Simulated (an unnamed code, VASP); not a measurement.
# Co: VASP beside the unnamed code, part 2 of 2

Wanted: the spread between two codes on one cell, functional and k mesh.  The cell is a member of a volume series, scaled by 1.04 from a relaxed one, so a pressure remains.

VASP 6.6.1 and the unnamed code.

So far: The structure; the unnamed code: zone-centre phonons, LDA; VASP: zone-centre phonons, LDA.

## Step 3: VASP: zone-centre phonons, LDA (continued)

Level of this step: LDA, spin-polarised from a ferromagnetic start; plane waves and PAW (Co) (VASP).

Numbers of over 12 decimals in the logs are rounded to 6 here.

OUTCAR, selected parts (step 3):

```text
ion  position               nearest neighbor table
   1  0.333  0.667  0.250-   2 2.44   2 2.44   2 2.44   2 2.44   2 2.44   2 2.44
   2  0.667  0.333  0.750-   1 2.44   1 2.44   1 2.44   1 2.44   1 2.44   1 2.44

  LATTYP: Found a hexagonal cell.
 ALAT       =     2.4597260116
 C/A-ratio  =     1.6103610166

 Subroutine GETGRP returns: Found 24 space group operations
 (whereof 12 operations were pure point group operations)

The static configuration has the point symmetry D_3d.
 The point group associated with its full space group is D_6h.

 Found    488 irreducible k-points:

   k-points           NKPTS =    488   k-points in BZ     NKDIM =    488   number of bands    NBANDS=     19

   dimension x,y,z NGX =    18 NGY =   18 NGZ =   30
   dimension x,y,z NGXF=    36 NGYF=   36 NGZF=   60

   ENCUT  =  500.0 eV  36.75 Ry    6.06 a.u.   4.48  4.48  7.22*2*pi/ulx,y,z

   NELECT =      18.0000    total number of electrons

 k-points in reciprocal lattice and weights: Automatic mesh
   0.00000000  0.00000000  0.00000000       0.000
   0.04166667  0.00000000  0.00000000       0.001
   0.08333333  0.00000000  0.00000000       0.001
   0.12500000  0.00000000  0.00000000       0.001
   0.16666667 -0.00000000  0.00000000       0.001
   0.20833333  0.00000000  0.00000000       0.001
   0.25000000  0.00000000  0.00000000       0.001
   0.29166667  0.00000000  0.00000000       0.001
   0.33333333 -0.00000000  0.00000000       0.001
[...]
0.33333333  0.29166667  0.50000000       0.001
   0.33333333  0.33333333  0.50000000       0.000

 average (electrostatic) potential at core
       1 -77.6126       2 -77.6126

  Total       -1.3170027     -1.3170027     -1.2771475     -0.0000000     -0.0000000      0.0000000
  in kB     -101.6677358   -101.6677358    -98.5910628     -0.0000000     -0.0000000      0.0000000
  external PRESSURE =    -100.6421781 kB  Pullay stress =       0.0000000 kB

  energy-cutoff  :      500.00
  volume of cell :       20.75
      direct lattice vectors                 reciprocal lattice vectors
     2.459726012  0.000000000  0.000000000     0.406549345  0.234721374  0.000000000
    -1.229863006  2.130185212  0.000000000     0.000000000  0.469442748  0.000000000
     0.000000000  0.000000000  3.961046881     0.000000000  0.000000000  0.252458512

 POSITION                                       TOTAL-FORCE (eV/Angst)
 -----------------------------------------------------------------------------------
     -0.00000      1.42012      0.99026         0.000000     -0.000000      0.000000
      1.22986      0.71006      2.97079        -0.000000      0.000000      0.000000
 -----------------------------------------------------------------------------------
    total drift:                                0.000000     -0.000000     -0.000000

 Eigenvectors and eigenvalues of the dynamical matrix
 ----------------------------------------------------

   1 f  =    7.843290 THz    49.280845 2PiTHz  261.623996 cm-1    32.437227 meV
             X         Y         Z           dx          dy          dz
     -0.000000  1.420123  0.990262     0.000000    0.000000   -0.707107
      1.229863  0.710062  2.970785     0.000000    0.000000    0.707107

   2 f  =    4.690945 THz    29.474077 2PiTHz  156.473087 cm-1    19.400181 meV
             X         Y         Z           dx          dy          dz
     -0.000000  1.420123  0.990262    -0.000000   -0.707107   -0.000000
      1.229863  0.710062  2.970785     0.000000    0.707107    0.000000

   3 f  =    4.690945 THz    29.474077 2PiTHz  156.473087 cm-1    19.400181 meV
             X         Y         Z           dx          dy          dz
     -0.000000  1.420123  0.990262     0.707107   -0.000000   -0.000000
      1.229863  0.710062  2.970785    -0.707107   -0.000000    0.000000

   4 f  =    0.000000 THz     0.000000 2PiTHz    0.000001 cm-1     0.000000 meV
             X         Y         Z           dx          dy          dz
     -0.000000  1.420123  0.990262     0.270598    0.653281    0.000000
      1.229863  0.710062  2.970785     0.270598    0.653281    0.000000

   5 f  =    0.000000 THz     0.000000 2PiTHz    0.000000 cm-1     0.000000 meV
             X         Y         Z           dx          dy          dz
     -0.000000  1.420123  0.990262     0.000000   -0.000000    0.707107
      1.229863  0.710062  2.970785     0.000000    0.000000    0.707107

   6 f/i=    0.000000 THz     0.000000 2PiTHz    0.000002 cm-1     0.000000 meV
             X         Y         Z           dx          dy          dz
     -0.000000  1.420123  0.990262     0.653281   -0.270598   -0.000000
      1.229863  0.710062  2.970785     0.653281   -0.270598    0.000000

 ELASTIC MODULI CONTR FROM IONIC RELAXATION (kBar)
 Direction    XX          YY          ZZ          XY          YZ          ZX
 --------------------------------------------------------------------------------
 XX        -213.4471    213.4471      0.0000     -0.0000     -0.0000      0.0000
 YY         213.4471   -213.4471     -0.0000      0.0000      0.0000      0.0000
 ZZ           0.0000     -0.0000     -0.0000      0.0000      0.0000      0.0000
 XY          -0.0000      0.0000      0.0000   -213.4471      0.0000      0.0000
 YZ          -0.0000      0.0000      0.0000      0.0000     -0.0000      0.0000
 ZX           0.0000      0.0000      0.0000      0.0000      0.0000      0.0000
 --------------------------------------------------------------------------------

 magnetization (x)
# of ion       s       p       d       tot
------------------------------------------
    1       -0.014  -0.040   1.564   1.510
    2       -0.014  -0.040   1.564   1.510
--------------------------------------------------
tot         -0.027  -0.080   3.128   3.021
```

The magnetic state follows from one typed start and may not be the lowest.

## Step 4: Comparison

Known differences besides the PAW data sets themselves: the two LDA forms differ slightly; the data sets hold 34 valence electrons in the unnamed code (default PAW (the set named soft_2) files) and 18 in VASP; the cutoff is 420 eV in the unnamed code and 500 eV in VASP; the unnamed code makes its cores anew for this functional, VASP keeps those of its LDA data sets; site moments are counted in spheres of each program's own size. Total energies have different zeros and are not compared.

The two programs side by side:

```csv
quantity,unnamed code,VASP,difference
total moment (μB),3.06,3.02,+0.04
moment on Co1 (μB),1.58,1.51,+0.07
moment on Co2 (μB),1.58,1.51,+0.07
mode 4 to 5 (cm⁻¹),159.4,156.5,+1.88 %
mode 6 (cm⁻¹),263.7,261.6,+0.79 %
```

## Step 5: Outcome

```json
{
 "difference in mode 4 to 5 (zone-centre phonons, LDA, volume scaled by 1.04)": "1.9 %"
}
```

In words: The difference in mode 4 to 5 is 1.9 % (zone-centre phonons, LDA), within the 3 % picked in this series as the mark of a large difference. 1 further run on this material is not shown. How closely two codes agree says nothing of how well the functional describes the real material.

Measured cost of the runs behind these results (DFPT phonons, LDA, spin-polarised, Co, 2 atoms, k-mesh 24×24×14), on shared hosts:

| program | cutoff | hardware | wall time |
| --- | --- | --- | --- |
| VASP | 500 eV | 4 MPI ranks of AMD EPYC 7R43 (Zen 3) | not given |
| unnamed code | 420 eV | 4 threads of Arm Neoverse V2 | 79 s |

[Lines on the potential files, build, host, timing and source positions are cut from VASP's logs without a mark.]

[Logs are printed without paths, hosts, clocks, repeated set-up lines and the standing remarks that a program may print on its own settings, such as how far it seeks lower states.]

[Hosts, paths, dates, database ids (printed as entryN), source tags and the programs' standing remarks are cut or masked in the printed files.]
